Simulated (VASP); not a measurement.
# PdRu2W under several levels and settings, part 4 of 4

Several runs on PdRu2W, each with its own level, job or cell. The cell is invented: it takes the structure of a Materials Project entry for MoPdRu2 (space group 187 there), with some of its atoms replaced by other elements, volume scaled by an estimate. It may not be a known or stable phase.

VASP 6.6.1, plane waves and PAW; the level of theory is named at each step.

Still holding for the runs below: The k-mesh is coarse for a metal.

So far, pressure (GPa): step 2 (relaxation of the start cell, PBE) 0.00937; step 3 (reference run, PBE) -0.0547; step 5 (total energy, forces and stress (r2SCAN, through ASE)) -4.92; step 6 (total energy, forces and stress (r2SCAN + D4, through ASE), r2SCAN with D4) -6.55.

## (7) Total energy, forces and stress (vdW-DF, cell expanded, through ASE), changed input

This step: vdW-DF, spin-polarised from a ferrimagnetic start; plane waves and PAW (W, Pd, Ru); invented cell (VASP 6.6.1).

A single point gives energy, forces and stress at these settings. The first vdW-DF uses revPBE exchange and tends to overestimate distances. LUSE_VDW switches on a nonlocal correlation term for dispersion. Some settings are moved from the usual, to see what they do.

The input, run.py:

```python
import numpy as np
from ase.calculators.vasp import Vasp
from ase.io import read
from ase.dft.bandgap import bandgap

atoms = read('PdRu2W.xyz')

calc = Vasp(
    pp='PBE',
    prec='Accurate',
    encut=400,
    ediff=1e-06,
    nelm=100,
    ismear=-1,
    sigma=0.02,
    lreal=False,
    algo='Normal',
    gga='RE',
    aggac=0.0,
    luse_vdw=True,
    lasph=True,
    nbands=24,
    ispin=2,
    lmaxmix=4,
    lorbit=11,
    lwave=False,
    lcharg=False,
    kpar=2,
    isif=2,
    addgrid=True,
    isym=1,
    pp_version='64',
    setups={'W': '', 'Pd': '', 'Ru': ''},
    kpts=(9, 9, 3),
    gamma=True,
    txt='vasp.out',
    magmom=[0.0, 0.0, -0.69, 1.15],
)
atoms.calc = calc

print("energy (eV):", round(atoms.get_potential_energy(), 6))
print("Fermi level (eV):", round(calc.get_fermi_level(), 4))
print("forces (eV/A):")
print(np.round(atoms.get_forces(), 4))
print("stress (GPa, Voigt, tension positive):", np.round(atoms.get_stress() * 160.21766, 3))
print("magnetic moment (muB):", round(atoms.get_magnetic_moment(), 3))
gap, p1, p2 = bandgap(calc, direct=False)
print("gap on the mesh (eV):", round(gap, 4))
```

The input, PdRu2W.xyz:

```xyz
4
Lattice="2.8990405381 0.0000000000 0.0000000000 -1.4495202690 2.5106431009 0.0000000000 0.0000000000 0.0000000000 9.3261505014" Properties=species:S:1:pos:R:3 pbc="T T T"
W      0.0000000000      0.0000000000      0.0000000000
Pd     0.0000000000      0.0000000000      4.6630752507
Ru     1.4495202836      0.8368810253      2.2625261447
Ru     1.4495202836      0.8368810253      7.0636243567
```

The projector-augmented-wave data sets are W, Pd and Ru (PBE family, release 64).

The run is started by

```
$ export ASE_VASP_COMMAND="mpirun -np 2 vasp_std"
$ python run.py
```

Log:

```text
energy (eV): -21.488176
Fermi level (eV): 8.0382
forces (eV/A):
[[ 0.000e+00 -0.000e+00 -1.000e-04]
 [-0.000e+00  0.000e+00 -0.000e+00]
 [ 0.000e+00 -0.000e+00 -7.516e-01]
 [-0.000e+00  0.000e+00  7.517e-01]]
stress (GPa, Voigt, tension positive): [19.126 19.126 19.937 -0.     0.     0.   ]
magnetic moment (muB): 0.008
gap on the mesh (eV): 0.0
```

The job ended after 44 s (2 MPI ranks of AMD EPYC 9R45, shared host; peak memory 0.8 GiB).

The INCAR that ASE wrote:

```
AGGAC = 0.000000
ENCUT = 400.000000
SIGMA = 0.020000
EDIFF = 1.00e-06
ALGO = Normal
GGA = RE
PREC = Accurate
ISIF = 2
ISMEAR = -1
ISPIN = 2
ISYM = 1
KPAR = 2
LMAXMIX = 4
LORBIT = 11
NBANDS = 24
NELM = 100
MAGMOM = 2*0.0000 1*-0.6900 1*1.1500
ADDGRID = .TRUE.
LASPH = .TRUE.
LCHARG = .FALSE.
LUSE_VDW = .TRUE.
LWAVE = .FALSE.
LREAL = .FALSE.
```

The KPOINTS that ASE wrote:

```
KPOINTS created by Atomic Simulation Environment
0
Gamma
9 9 3
0 0 0
```

VASP's own log, vasp.out:

```text
[banner, memory and clock lines left out]
running    2 mpi-ranks, on    1 nodes
 distrk:  each k-point on    1 cores,    2 groups
 distr:  one band on    1 cores,    1 groups

 POSCAR found type information on POSCAR W PdRu
 POSCAR found :  3 types and       4 ions
|                                                                             |
|               ----> ADVICE to this user running VASP <----                  |
|                                                                             |
|     You have switched on vdW-DFT.                                           |
|     This routine was written and supplied by Jiri Klimes. We recommend      |
|     that you carefully read and cite the following publications:            |
|       J. Klimes, D.R. Bowler, A. Michelides                                 |
|          J. Phys.: Cond Matt. 22 022201 (2010)                              |
|       J. Klimes, D.R. Bowler, A. Michelides                                 |
|          Phys. Rev. B. 83, 195131 (2011)                                    |
|     and references therein.                                                 |
|                                                                             |

 [... a notice as in an earlier step ...]

 LDA part: xc-table for (Slater+PW92), standard interpolation
 POSCAR, INCAR and KPOINTS ok, starting setup
 FFT: planning ... GRIDC
 FFT: planning ... GRID_SOFT
 FFT: planning ... GRID
 WAVECAR not read
 entering main loop
       N       E                     dE             d eps       ncg     rms          rms(c)
DAV:   1     0.148204349788E+03    0.14820E+03   -0.12433E+04  3008   0.981E+02
DAV:   2    -0.180705780243E+02   -0.16627E+03   -0.15224E+03  3496   0.245E+02
DAV:   3    -0.230579461403E+02   -0.49874E+01   -0.48280E+01  3544   0.449E+01
DAV:   4    -0.231305159555E+02   -0.72570E-01   -0.72449E-01  3200   0.565E+00
DAV:   5    -0.231318283209E+02   -0.13124E-02   -0.13123E-02  3512   0.749E-01    0.198E+01
DAV:   6    -0.220991253532E+02    0.10327E+01   -0.56954E+00  3344   0.161E+01    0.101E+01
DAV:   7    -0.236207563357E+02   -0.15216E+01   -0.14578E+01  3760   0.222E+01    0.951E+00
DAV:   8    -0.216636622028E+02    0.19571E+01   -0.63756E+00  3544   0.191E+01    0.393E+00
DAV:   9    -0.215005852274E+02    0.16308E+00   -0.93980E-01  3200   0.705E+00    0.170E+00
DAV:  10    -0.215122155508E+02   -0.11630E-01   -0.38874E-01  3224   0.424E+00    0.153E+00
DAV:  11    -0.214877922706E+02    0.24423E-01   -0.13058E-01  3200   0.269E+00    0.434E-01
DAV:  12    -0.214900208287E+02   -0.22286E-02   -0.63237E-03  3336   0.496E-01    0.301E-01
DAV:  13    -0.214908443795E+02   -0.82355E-03   -0.10076E-03  3504   0.198E-01    0.173E-01
DAV:  14    -0.214914442479E+02   -0.59987E-03   -0.14378E-03  3304   0.226E-01    0.484E-02
DAV:  15    -0.214914748947E+02   -0.30647E-04   -0.13587E-04  3456   0.788E-02    0.242E-02
DAV:  16    -0.214914799164E+02   -0.50217E-05   -0.22264E-05  3392   0.274E-02    0.163E-02
DAV:  17    -0.214914818624E+02   -0.19460E-05   -0.13280E-05  3280   0.181E-02    0.715E-03
DAV:  18    -0.214914823065E+02   -0.44411E-06   -0.17681E-06  1768   0.797E-03
   1 F= -.21491482E+02 E0= -.21488176E+02  d E =-.661354E-02  mag=     0.0050
```

OUTCAR, selected parts (step 7):

```text
   k-points           NKPTS =     31   k-points in BZ     NKDIM =     31   number of bands    NBANDS=     24

   ENCUT  =  400.0 eV  29.40 Ry    5.42 a.u.   4.73  4.73 15.21*2*pi/ulx,y,z

   NELECT =      32.0000    total number of electrons

 E-fermi :   8.0382

 spin component 1
 k-point     1 :       0.0000    0.0000    0.0000
  band No.  band energies     occupation
    ...
     13       6.9120      1.00000
     14       6.9120      1.00000
     15       7.1962      1.00000
     16       7.3317      1.00000
     17       7.3317      1.00000
     18       8.2035      0.00026
     19       8.2035      0.00026
     20       9.1013      0.00000
     21       9.1013      0.00000
     22       9.3709      0.00000
    ...

 k-point     2 :       0.1111   -0.0000    0.0000
  band No.  band energies     occupation
    ...
     14       6.9179      1.00000
     15       7.1038      1.00000
     16       7.4158      1.00000
     17       7.5197      1.00000
     18       7.5240      1.00000
     19       8.1606      0.00219
     20       9.2210      0.00000
     21       9.2324      0.00000
     22       9.5168      0.00000
     23      11.1551      0.00000
    ...

Total vdW correction in eV:      5.8134876

  Total       -8.1030816     -8.1030839     -8.4467501     -0.0000000      0.0000000     -0.0000000
  in kB     -191.2577787   -191.2578318   -199.3694186     -0.0000000      0.0000000     -0.0000000
  external PRESSURE =    -193.9616763 kB  Pullay stress =       0.0000000 kB

 POSITION                                       TOTAL-FORCE (eV/Angst)
 -----------------------------------------------------------------------------------
      0.00000      0.00000      0.00000         0.000000     -0.000000     -0.000050
      0.00000      0.00000      4.66308        -0.000000      0.000000     -0.000019
      1.44952      0.83688      2.26253         0.000000     -0.000000     -0.751613
      1.44952      0.83688      7.06362        -0.000000      0.000000      0.751683
 -----------------------------------------------------------------------------------
    total drift:                               -0.000018      0.000010     -0.000017

  FREE ENERGIE OF THE ION-ELECTRON SYSTEM (eV)
  ---------------------------------------------------
  free  energy   TOTEN  =       -21.4914823065 eV

  energy  without entropy=      -21.4848687661  energy(sigma->0) =      -21.48817554

Total vdW correction in eV:      5.8135109

 magnetization (x)
# of ion       s       p       d       tot
------------------------------------------
    1       -0.000  -0.000  -0.001  -0.001
    2       -0.000  -0.000   0.001   0.001
    3        0.000   0.000   0.003   0.003
    4        0.000   0.000   0.003   0.003
--------------------------------------------------
tot         -0.000  -0.000   0.005   0.005

[... 1 part as in an earlier step ...]

[... 19 further parts left out ...]
```

Numbers from this step:

| Property | Result |
| --- | --- |
| SCF cycles | 18 |
| electrons | 32 |
| bands | 24 |
| irreducible k-points | 31 |
| symmetry operations | 6 |
| free energy (TOTEN) | -21.49 eV |
| energy at zero smearing | -21.49 eV |
| Fermi energy | 8.038 eV |
| pressure | -19.40 GPa |
| moment of the cell, from the last line of the log | 0.005 μB |

Spin moment in the PAW sphere by atom:

| atom | spin moment in the PAW sphere (μB) |
| --- | --- |
| W1 | -0.0010 |
| Pd2 | 0.0010 |
| Ru3 | 0.0030 |
| Ru4 | 0.0030 |

Force by atom:

| atom | x (eV/Å) | y (eV/Å) | z (eV/Å) | size |
| --- | --- | --- | --- | --- |
| W1 | 0.000 | 0.000 | 0.000 | 0.000 |
| Pd2 | 0.000 | 0.000 | 0.000 | 0.000 |
| Ru3 | 0.000 | 0.000 | -0.752 | 0.752 |
| Ru4 | 0.000 | 0.000 | 0.752 | 0.752 |

The pressure is -19.40 GPa and the largest force 0.752 eV/Å, so the cell is not at a minimum at these settings.

## (8) Outcome

```
relaxed volume (PBE, 9×9×3 mesh)                                              : 14.76 Å³/atom
relaxed conventional cell a, b, c (PBE, 9×9×3 mesh)                           : 2.767, 2.767, 8.902 Å; angles 90.0, 90.0, 120.0°
space group after relaxing, within 0.02 Å (held by the run) (PBE, 9×9×3 mesh) : P-6m2 (No. 187)
pressure (PBE, 9×9×3 mesh)                                                    : -0.0547 GPa
pressure (r2SCAN, 9×9×3 mesh)                                                 : -4.92 GPa
pressure (r2SCAN + D4, 9×9×3 mesh, ferromagnetic start)                       : -6.55 GPa
moment of the cell (r2SCAN + D4, 9×9×3 mesh, ferromagnetic start)             : 0.137 μB
```

**Reading.** Total energies from different functionals or data sets have different zeros and can't be compared. Relaxation of the start cell: The cell shrank by 1.5 % in volume. Total energy, forces and stress (r2SCAN + D4, through ASE): Of the spin moment in the PAW sphere by atom, the largest in size is 0.0670 μB, on Ru3. Total energy, forces and stress (vdW-DF, cell expanded, through ASE), changed input: Of the spin moment in the PAW sphere by atom, the largest in size is 0.0030 μB, on Ru3. Spin-orbit coupling is left out, and with elements this heavy it would split and shift bands near the Fermi level. The k-sampling is coarse for a metal, so the Fermi level, moments, pressures and the shape of the cell carry errors. No search among competing phases was made. All values are for a static lattice at zero temperature.

[Lines on the potential files, build, host, timing and source positions are cut from VASP's logs without a mark.]

[Logs are printed without paths, hosts, clocks, repeated set-up lines and the standing remarks that a program may print on its own settings, such as how far it seeks lower states.]

[Hosts, paths, dates, database ids (printed as entryN), source tags and the programs' standing remarks are cut or masked in the printed files.]

[A measured line is paired with the nearest computed mode of its activity, which favours agreement.]

[In band tables of VASP the shares of atoms and orbitals are scaled to a sum of 1 inside the atoms' spheres.]
